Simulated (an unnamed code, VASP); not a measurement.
# CaSi2 in two plane-wave programs

Aim: how closely do two programs agree when they are given the same cell, functional and k mesh? The cell is taken from a series of VASP runs on this material, whose earlier steps may have relaxed, scaled or displaced it; both programs get it as it stands.

Main program and level: unnamed code; plane waves, with VASP 6.6.1 beside it; relaxation of cell and atoms at PBEsol with D3(BJ).

## (1) Starting point

The structure is trigonal, space group R-3m (No. 166). The conventional cell has a = 3.767 Å, b = 3.767 Å, c = 15.490 Å, α = 90.00°, β = 90.00°, γ = 120.00°. Nearest to Ca lie 8 Si at 3.02 to 3.07 Å. Nearest to Si lie 3 Si at 2.38 Å and 4 Ca at 3.02 to 3.07 Å. Farther neighbours are not listed.

Structure file:

```cif
data_structure
_symmetry_space_group_name_H-M 'R-3m:H'
_symmetry_Int_Tables_number 166
_cell_length_a 3.7674
_cell_length_b 3.7674
_cell_length_c 15.4899
_cell_angle_alpha 90.000
_cell_angle_beta 90.000
_cell_angle_gamma 120.000
_cell_volume 190.40
loop_
_atom_site_label
_atom_site_type_symbol
_atom_site_symmetry_multiplicity
_atom_site_Wyckoff_symbol
_atom_site_fract_x
_atom_site_fract_y
_atom_site_fract_z
_atom_site_occupancy
Ca1 Ca 3 a 0.00000 0.00000 0.00000 1
Si1 Si 6 c 0.33333 0.66667 0.86487 1
```

## (2) VASP: relaxation of cell and atoms, PBEsol with D3(BJ)

The relaxed volume is the usual yardstick between codes: its relative difference is about their pressure difference at one cell divided by the bulk modulus.

Lines of VASP's logs that name or quote its potential files are left out.

INCAR reads:

```
SYSTEM = CaSi2
PREC = Accurate
ENCUT = 450
EDIFF = 1E-06
NELM = 100
ISMEAR = 1
SIGMA = 0.15
LREAL = .FALSE.
ALGO = Normal
GGA = PS
IVDW = 12
NBANDS = 15
LORBIT = 11
LWAVE = .FALSE.
LCHARG = .FALSE.
KPAR = 2
IBRION = 2
NSW = 50
ISIF = 3
EDIFFG = -0.01
```

POSCAR reads:

```
CaSi2
1.0
    1.8837084776      1.0875595966      5.1633034849
   -1.8837084776      1.0875595966      5.1633034849
    0.0000000000     -2.1751191933      5.1633034849
Ca Si
1 2
Direct
    0.0000000000      0.0000000000      0.0000000000
    0.1982047724      0.1982047724      0.1982047724
    0.8017952276      0.8017952276      0.8017952276
```

KPOINTS reads:

```
Automatic mesh
0
Gamma
12 12 12
0 0 0
```

Potentials, in the order of the species: Ca_sv and Si (PBE family, release 64).

Run with:

```sh
$ mpirun -np 2 vasp_std
```

Numbers of over 12 decimals in the logs are rounded to 6 here.

The program printed:

```text
[banner, memory and clock lines left out]
running    2 mpi-ranks, on    1 nodes
 distrk:  each k-point on    1 cores,    2 groups
 distr:  one band on    1 cores,    1 groups

 POSCAR found type information on POSCAR CaSi
 POSCAR found :  2 types and       3 ions
|                                                                             |
|               ----> ADVICE to this user running VASP <----                  |
|                                                                             |
|     You enforced a specific xc type in the INCAR file but a different       |
|     [... a line on the potential file left out ...]
|     I HOPE YOU KNOW WHAT YOU ARE DOING!                                     |
|                                                                             |

 LDA part: xc-table for (Slater+PW92), standard interpolation
 POSCAR, INCAR and KPOINTS ok, starting setup
 FFT: planning ... GRIDC
 FFT: planning ... GRID_SOFT
 FFT: planning ... GRID
 WAVECAR not read
 entering main loop
       N       E                     dE             d eps       ncg     rms          rms(c)
DAV:   1     0.859796723305E+02    0.85980E+02   -0.75096E+03  5670   0.966E+02
DAV:   2    -0.118746202225E+02   -0.97854E+02   -0.94905E+02  6909   0.234E+02
DAV:   3    -0.149951378723E+02   -0.31205E+01   -0.30981E+01  9563   0.381E+01
DAV:   4    -0.150980775028E+02   -0.10294E+00   -0.10289E+00  7532   0.577E+00
DAV:   5    -0.151002750788E+02   -0.21976E-02   -0.21974E-02  9057   0.763E-01    0.570E+00
DAV:   6    -0.149225349662E+02    0.17774E+00   -0.11658E-01  7413   0.196E+00    0.336E+00
DAV:   7    -0.148532664011E+02    0.69269E-01   -0.14067E-01  7344   0.242E+00    0.289E-01
DAV:   8    -0.148529600014E+02    0.30640E-03   -0.18201E-02  7751   0.677E-01    0.154E-01
DAV:   9    -0.148530812675E+02   -0.12127E-03   -0.89760E-04  7675   0.182E-01    0.843E-02
DAV:  10    -0.148531237321E+02   -0.42465E-04   -0.14585E-04  7938   0.641E-02    0.154E-02
DAV:  11    -0.148531206794E+02    0.30527E-05   -0.13030E-05  8108   0.285E-02    0.123E-02
DAV:  12    -0.148531210598E+02   -0.38038E-06   -0.76535E-07  4648   0.590E-03
   1 F= -.15823549E+02 E0= -.15823486E+02  d E =-.158235E+02
 curvature:   0.00 expect dE= 0.000E+00 dE for cont linesearch  0.000E+00
 trial: gam= 0.00000 g(F)=  0.166E-05 g(S)=  0.250E-04 ort = 0.000E+00 (trialstep = 0.100E+01)
 search vector abs. value=  0.266E-04
 reached required accuracy - stopping structural energy minimisation
```

From OUTCAR (step 2):

```text
ion  position               nearest neighbor table
   1  0.000  0.000  0.000-   3 3.02   3 3.02   2 3.02   2 3.02   3 3.02   2 3.02   3 3.07   2 3.07

  LATTYP: Found a trigonal (rhomboedric) cell.
 ALAT       =     5.6027534643
 COS(alpha) =     0.7739240551

 Subroutine GETGRP returns: Found 12 space group operations
 (whereof 12 operations were pure point group operations)

The static configuration has the point symmetry D_3d.

 Found    189 irreducible k-points:

   k-points           NKPTS =    189   k-points in BZ     NKDIM =    189   number of bands    NBANDS=     15

   dimension x,y,z NGX =    40 NGY =   40 NGZ =   40
   dimension x,y,z NGXF=    80 NGYF=   80 NGZF=   80

   ENCUT  =  450.0 eV  33.07 Ry    5.75 a.u.   9.69  9.69  9.69*2*pi/ulx,y,z

   NELECT =      18.0000    total number of electrons

 k-points in reciprocal lattice and weights: Automatic mesh
   0.00000000  0.00000000  0.00000000       0.001
   0.08333333 -0.00000000  0.00000000       0.003
   0.16666667  0.00000000  0.00000000       0.003
   0.25000000 -0.00000000  0.00000000       0.003
   0.33333333 -0.00000000  0.00000000       0.003
   0.41666667 -0.00000000 -0.00000000       0.003
   0.50000000 -0.00000000  0.00000000       0.002
   0.08333333  0.08333333  0.00000000       0.003
   0.16666667  0.08333333  0.00000000       0.007
[...]
-0.41666667  0.50000000  0.41666667       0.003
   0.50000000  0.50000000  0.50000000       0.001

 average (electrostatic) potential at core
       1 -43.7352       2 -83.3379       3 -83.3379

 E-fermi :   5.5585

 k-point     1 :       0.0000    0.0000    0.0000
  band No.  band energies     occupation
    ...
      5      -5.8475      2.00000
      6       1.2979      2.00000
      7       3.0928      2.00000
      8       4.6767      2.00000
      9       4.6767      2.00000
     10       7.9344     -0.00000
     11       8.6093      0.00000
     12       8.6093      0.00000
     13       8.6483      0.00000
     14       8.6483      0.00000
    ...

 k-point     2 :       0.0833   -0.0000    0.0000
  band No.  band energies     occupation
    ...
      5      -5.7556      2.00000
      6       1.2827      2.00000
      7       3.2195      2.00000
      8       4.1039      2.00000
      9       4.5195      2.00000
     10       8.1438     -0.00000
     11       8.3635     -0.00000
     12       8.3958     -0.00000
     13       8.8105      0.00000
     14       9.2538      0.00000
    ...

 k-point     3 :       0.1667    0.0000    0.0000
  band No.  band energies     occupation
    ...
      5      -5.4837      2.00000
      6       1.1982      2.00000
      7       3.0576      2.00000
      8       3.5594      2.00000
      9       4.1556      2.00000
     10       7.5474     -0.00000
     11       7.9706     -0.00000
     12       8.4720     -0.00000
     13       9.4914      0.00000
     14       9.8529      0.00000
    ...

 Edisp (eV)   -0.97043

  Total       0.02039     0.02039    -0.02685     0.00000     0.00000     0.00000
  in kB       0.51473     0.51473    -0.67791     0.00000     0.00000     0.00000
  external pressure =        0.12 kB  Pullay stress =        0.00 kB

  energy-cutoff  :      450.00
  volume of cell :       63.47
      direct lattice vectors                 reciprocal lattice vectors
     1.883708478  1.087559597  5.163303485     0.265433853  0.153248307  0.064558152
    -1.883708478  1.087559597  5.163303485    -0.265433853  0.153248307  0.064558152
     0.000000000 -2.175119193  5.163303485     0.000000000 -0.306496613  0.064558152

 POSITION                                       TOTAL-FORCE (eV/Angst)
 -----------------------------------------------------------------------------------
      0.00000      0.00000      0.00000         0.000000     -0.000000     -0.000000
      0.00000     -0.00000      3.07017         0.000000      0.000000     -0.004143
      0.00000     -0.00000     12.41974         0.000000     -0.000000      0.004143
 -----------------------------------------------------------------------------------
    total drift:                               -0.000000     -0.000000      0.000000

  FREE ENERGIE OF THE ION-ELECTRON SYSTEM (eV)
  ---------------------------------------------------
  free  energy   TOTEN  =       -15.8235485720 eV

  energy  without entropy=      -15.8233602123  energy(sigma->0) =      -15.82348579

 reached required accuracy - stopping structural energy minimisation

 total charge
# of ion       s       p       d       tot
------------------------------------------
    1        2.046   5.854   0.303   8.204
    2        0.768   0.921   0.000   1.689
    3        0.768   0.921   0.000   1.689
--------------------------------------------------
tot          3.583   7.697   0.303  11.583

[... 3 further parts left out ...]
```

CONTCAR:

```
CaSi2
   1.00000000000000
     1.8837084775999999    1.0875595966000000    5.1633034849000001
    -1.8837084775999999    1.0875595966000000    5.1633034849000001
     0.0000000000000000   -2.1751191933000000    5.1633034849000001
  Ca              Si
     1     2
Direct
     0.0000000000000000    0.0000000000000000    0.0000000000000000
     0.1982047723999969    0.1982047723999969    0.1982047723999969
     0.8017952276000031    0.8017952276000031    0.8017952276000031
```

## (3) the unnamed code: relaxation of cell and atoms, PBEsol with D3(BJ)

The unnamed code runs on its default PAW (the set named soft_2) files.

The same cell, functional, mesh and smearing now go to the unnamed code, which takes its cutoff from its data sets.

input.yaml reads:

```yaml
crystal:
  lattice:
    - [1.8837084776, 1.0875595966, 5.1633034849]
    - [-1.8837084776, 1.0875595966, 5.1633034849]
    - [0.0, -2.1751191933, 5.1633034849]
  atoms:
    - { symbol: Ca, position: [0.0, 0.0, 0.0] }
    - { symbol: Si, position: [0.1982047724, 0.1982047724, 0.1982047724] }
    - { symbol: Si, position: [0.8017952276, 0.8017952276, 0.8017952276] }
hamiltonian:
  xc: pbesol
  pseudopotentials: { kind: paw }
  dispersion: d3bj
kpoints:
  mp_grid: { grid: [12, 12, 12] }
scf:
  occupations: { method: methfessel_paxton, width: 0.15 }
relax:
  f_tol: 0.01
  max_steps: 60
  cell: { stress_tol: 0.05 }
output:
  forces: true
  stress: true
```

Run with:

```sh
$ dft run input.yaml --threads 4 --pin off --max-ram 9216MiB --backend cpu --events-out ev --progress --plain --runs-dir out
```

The program printed:

```text
basis.fft_grid_basis auto: the FFT boxes are laid along the combinations [[1, 0, -1], [0, 1, -1], [0, 0, 1]] of the cell's own vectors, 3.767, 3.767 and 5.603 Å long. The dense box has 27×27×40 points. Along the cell's own vectors, as sized, it would have 40×40×40, 2.19 times as many. Of the 12 symmetry operations that the crystal satisfies within crystal.symmetry.tolerance (time reversal apart; of a slab, those that [...]
Engine: dft, aarch64-unknown-linux-gnu
Pseudopotentials: kind: paw
Pseudopotential: Ca, paw, valence charge 10, recommended cutoff 420 eV (normal), Ca.paw
Pseudopotential: Si, paw, valence charge 4, recommended cutoff 420 eV (normal), Si.paw
Functional definition: PBEsol
  exchange = pbesol_x
  correlation = pbesol_c
Crystal: 3 atoms, lattice volume = 63.467 Å³
Basis set: ecut = 420 eV, 1241 PW (Γ), FFT grids on a1−a3, a2−a3, a3, exchange–correlation on 54×54×80 points (8 copies of the dense FFT grid, shifted against one another)
Bands: 13, of which v1, the nominal top of the filled ones, is band 9 counted from 1 (8 counted from 0)
Symmetry: 12 space group operations
Space group: R-3m (ITA 166), of the structure as read, at distance tolerance 4.0e-5 Å
k-points: 189 of 1728
Non-local potential: Ca, projectors of the file, l = 0: 3, l = 1: 2, l = 2: 2
Non-local potential: Si, projectors of the file, l = 0: 2, l = 1: 2, l = 2: 2
PAW form: soft (Blöchl's): semilocal exchange-correlation on the pseudo side does not see the compensation charge
PAW frozen core: Ca, regenerated for the run's functional, and the local potential with it (the file was generated under x = pbe(κ = 0.804, μ = 0.219515), c = pbe(β = 0.066725))
PAW frozen core: Si, regenerated for the run's functional, and the local potential with it (the file was generated under x = pbe(κ = 0.804, μ = 0.219515), c = pbe(β = 0.066725))
PAW one-centre angular grid: Ca, 110 points (default); XC on 64 Gauss nodes
PAW one-centre angular grid: Si, 110 points (default); XC on 64 Gauss nodes
Initial density: superposition of atomic densities (neutral atoms: chi_scale 0, normalization atom), corrected by the library's trained network
Initial wavefunctions: pseudopotential atomic-orbital guess
Functional: x = pbesol(κ = 0.804, μ = 0.123457), c = pbesol(β = 0.046)
SCF iter   1: F=—  HF=-3038.923689 eV  |F-HF|=—  |Δ(HF+E_count)|=         —  Δρ=2.34e-3  dr2=3.23e-3  ethr=1.77e-3  ⟨swp⟩=6.8  Hψ=17234  notcnv=0
preconditioner: auto → Kerker (q_TF=auto, 2.211 Å⁻¹)  [metal: Δε(μ)=0.005 eV  Ē_g=7.018 eV  σ=0.150 eV  W_gap=0.03  n_scr=14 (ndim 8)  ℏωp=14.7 eV  f_vac=0.000  D(μ)=0.90/eV (n_scr^D=2)]
SCF iter   2: F=—  HF=-3038.923583 eV  |F-HF|=—  |Δ(HF+E_count)|=   1.06e-4  S|Δr|=    0.00e0  Δρ=1.32e-3  dr2=9.48e-4  ethr=1.79e-5  ⟨swp⟩=2.5  Hψ=5150  notcnv=0
SCF iter   3: F=—  HF=-3038.923573 eV  |F-HF|=—  |Δ(HF+E_count)|=   1.04e-5  S|Δr|=    0.00e0  Δρ=3.04e-4  dr2=7.91e-5  ethr=5.27e-6  ⟨swp⟩=2.0  Hψ=4165  notcnv=0
SCF iter   4: F=—  HF=-3038.923573 eV  |F-HF|=—  |Δ(HF+E_count)|=   5.42e-7  S|Δr|=    0.00e0  Δρ=7.78e-5  dr2=9.31e-6  ethr=4.39e-7  ⟨swp⟩=2.4  Hψ=3898  notcnv=0
SCF iter   5: F=—  HF=-3038.923573 eV  |F-HF|=—  |Δ(HF+E_count)|=   5.05e-7  S|Δr|=    0.00e0  Δρ=1.79e-5  dr2=5.75e-7  ethr=5.17e-8  ⟨swp⟩=2.2  Hψ=3003  notcnv=0
SCF iter   6: F=-3038.923572 eV  HF=-3038.923573 eV  |F-HF|=2.56e-8  |Δ(HF+E_count)|=   8.22e-8  S|Δr|=    0.00e0  Δρ=4.37e-6  dr2=3.80e-8  ethr=5.56e-10  ⟨swp⟩=4.2  Hψ=8005  notcnv=0
SCF 1 converged in 6 iterations: F = -3038.923572 eV  dr2 = 3.80e-8
  greatest PAW one-centre occupation: 0.995 electrons in one spin orbital (limit 2), on the Ca atom at site 0 (counted from 0), in its partial waves of l = 0
relax step   1: F+E_penalty+E_count = -3038.92357248 eV  Δ(F+E_penalty+E_count) = +0.000e0 eV  max|allowed force component| = 4.604e-4 eV/Å  Δτ_max = 0.0000 Å  P = -0.132 GPa  Ω = 63.467 Å³  (6 SCF iters, dr2 threshold 1.00e-7 eV, accepted)
[...]
relax step   2: F+E_penalty+E_count = -3038.92367048 eV  Δ(F+E_penalty+E_count) = -9.801e-5 eV  max|allowed force component| = 2.884e-3 eV/Å  Δτ_max = 0.0010 Å  P = +0.034 GPa  Ω = 63.310 Å³  energy of the carried Pulay correction = +1.705e-5 eV  (4 SCF iters, dr2 threshold 1.61e-7 eV, accepted)
[...]
relax step   3: F+E_penalty+E_count = -3038.92367439 eV  Δ(F+E_penalty+E_count) = -3.910e-6 eV  max|allowed force component| = 2.225e-4 eV/Å  Δτ_max = 0.0004 Å  P = -0.003 GPa  Ω = 63.346 Å³  energy of the carried Pulay correction = +1.306e-5 eV  (4 SCF iters, dr2 threshold 1.18e-8 eV, accepted)
[...]
relax step   4: F+E_penalty+E_count = -3038.92366178 eV  Δ(F+E_penalty+E_count) = +1.262e-5 eV  max|allowed force component| = 2.259e-4 eV/Å  Δτ_max = 0.0000 Å  P = -0.003 GPa  Ω = 63.346 Å³  stress off target by 4.31e-3 GPa  SCF on the basis re-selected at this cell (its energy is not comparable with the rows above)  (5 SCF iters)
basis re-selected at this cell: Δ(F+E_penalty+E_count) = +1.262e-5 eV, ΔP = -0.000 GPa vs the last step (what re-selecting the basis moved, of the pressure what is left beyond the Pulay correction that the steps carried, after the strain that the cell walked since its last selection, with what the two solves' SCF thresholds leave and, on support functions, any second-order correction that the steps lacked; it is no m [...]
SCF converged after 5 iterations
Stability not checked: this state was not tested for a lower state beside it, because cold or Methfessel-Paxton smearing, or corrected tetrahedra, fill the levels in a way that the test cannot read (fill_not_monotonic; see scf.lower_state_search)
Free energy (F): -3038.923662 eV
Harris-Foulkes:  -3038.923662 eV  (|F-HF|=9.09e-13)
Internal energy: -3038.923422 eV  (E = F + TS)
E sigma→0 (E₀):  -3038.923602 eV
Entropy (-TS):   -0.000240 eV (-0.080 meV/atom)
Fermi energy:    7.802816 eV
--- Per-component energies (eV) ---
  E_band       = -116.542279
  E_kinetic    = 360.822698
  E_local      = -817.907658  (includes V_loc(G=0)·N_el)
  E_nonlocal   = 117.088025
  E_hartree    = 279.375497
  E_xc         = -246.395539
  E_vxc        = -265.570685  (∫ρ·V_xc dr)
  E_paw        = -1834.645899  (= ΣΔE_a)
  E_vpaw       = -69.725659  (= ΣTr[D̂ρ^β])
  E_aug_tail   = 0.000006  (compensation charges beyond the density's cutoff)
  E_ewald      = -896.469877
  E_disp       = -0.972591  (pairwise vdW)
  E_core_change = 0.181916  (= ΣΔE_core)
  E_smearing   = -0.000240  (= −TS)
  E_closure    = 0.000000  (closes the sum)
  Σ components = -3038.923662   (vs F -3038.923662, Δ=0.00e0)
--- Forces (eV/Å), atoms counted from 1 ---
  atom   1  Ca     0.00000000     0.00000000    -0.00000000
  atom   2  Si     0.00000000     0.00000000    -0.00022590
  atom   3  Si    -0.00000000    -0.00000000     0.00022590
  max |Σ_I F_I| component: 3.70e-17 eV/Å
--- Stress (GPa, compression-positive) ---
       -0.004312      -0.000000      -0.000000
       -0.000000      -0.004312      -0.000000
       -0.000000      -0.000000      -0.001212
  P = ⅓ Tr σ = -0.0033 GPa (-0.033 kbar)
--- Relaxed structure (3 steps of the walk, 3 accepted, 1 SCFs on fresh bases) ---
  F+E_penalty+E_count = -3038.92366178 eV   max|allowed force component| = 2.259e-4 eV/Å   (the final SCF, on the basis selected at the relaxed cell)
  cell:  # Å, volume = 63.3463 Å³
    - [1.883530, 1.087457, 5.154487]
    - [-1.883530, 1.087457, 5.154487]
    - [0, -2.174913, 5.154487]
  atoms:
    - { symbol: Ca, position: [0, 0, 0] }
    - { symbol: Si, position: [0.198244, 0.198244, 0.198244] }
    - { symbol: Si, position: [0.801756, 0.801756, 0.801756] }
```

Elapsed: 7.5 s, on 4 threads of Arm Neoverse V1, shared host; peak memory 0.46 GiB.

## (4) Side by side

Known differences besides the potentials themselves: both relaxations stop at a tolerance, which leaves soft axes loose, and VASP keeps its plane-wave basis; the cutoff is 420 eV in the unnamed code and 450 eV in VASP; the unnamed code makes its cores anew for this functional, VASP keeps those of its PBE data sets; VASP leaves aspherical gradient terms in its spheres out (LASPH is not set), the unnamed code keeps them; the unnamed code adds a Pulay correction to the stress that steers its cell, VASP none. Total energies have different zeros and are not compared.

The two programs side by side:

```csv
quantity,unnamed code,VASP,difference
volume (Å³),63.35,63.47,-0.19 %
"edge a after relaxation, in the typed setting (Å)",5.595,5.603,-0.15 %
```

The walks stopped with 0.00 GPa left in the unnamed code and 0.01 GPa in VASP; each walk ends within a tolerance, so the volume difference is uncertain by about these residues over the bulk modulus, most in soft cells.

## (5) Results

```json
{
 "difference in volume (relaxation of cell and atoms, PBEsol with D3(BJ))": "-0.19 %"
}
```

In words: The difference in volume is -0.19 % (relaxation of cell and atoms, PBEsol with D3(BJ)), within the 1.2 % picked in this series as the mark of a large difference, as far as the stopping tolerances let one tell. How closely two codes agree says nothing of how well the functional describes the real material.

[Lines on the potential files, build, host, timing and source positions are cut from VASP's logs without a mark.]

[Logs are printed without paths, hosts, clocks, repeated set-up lines and the standing remarks that a program may print on its own settings, such as how far it seeks lower states.]

[Hosts, paths, dates, database ids (printed as entryN), source tags and the programs' standing remarks are cut or masked in the printed files.]
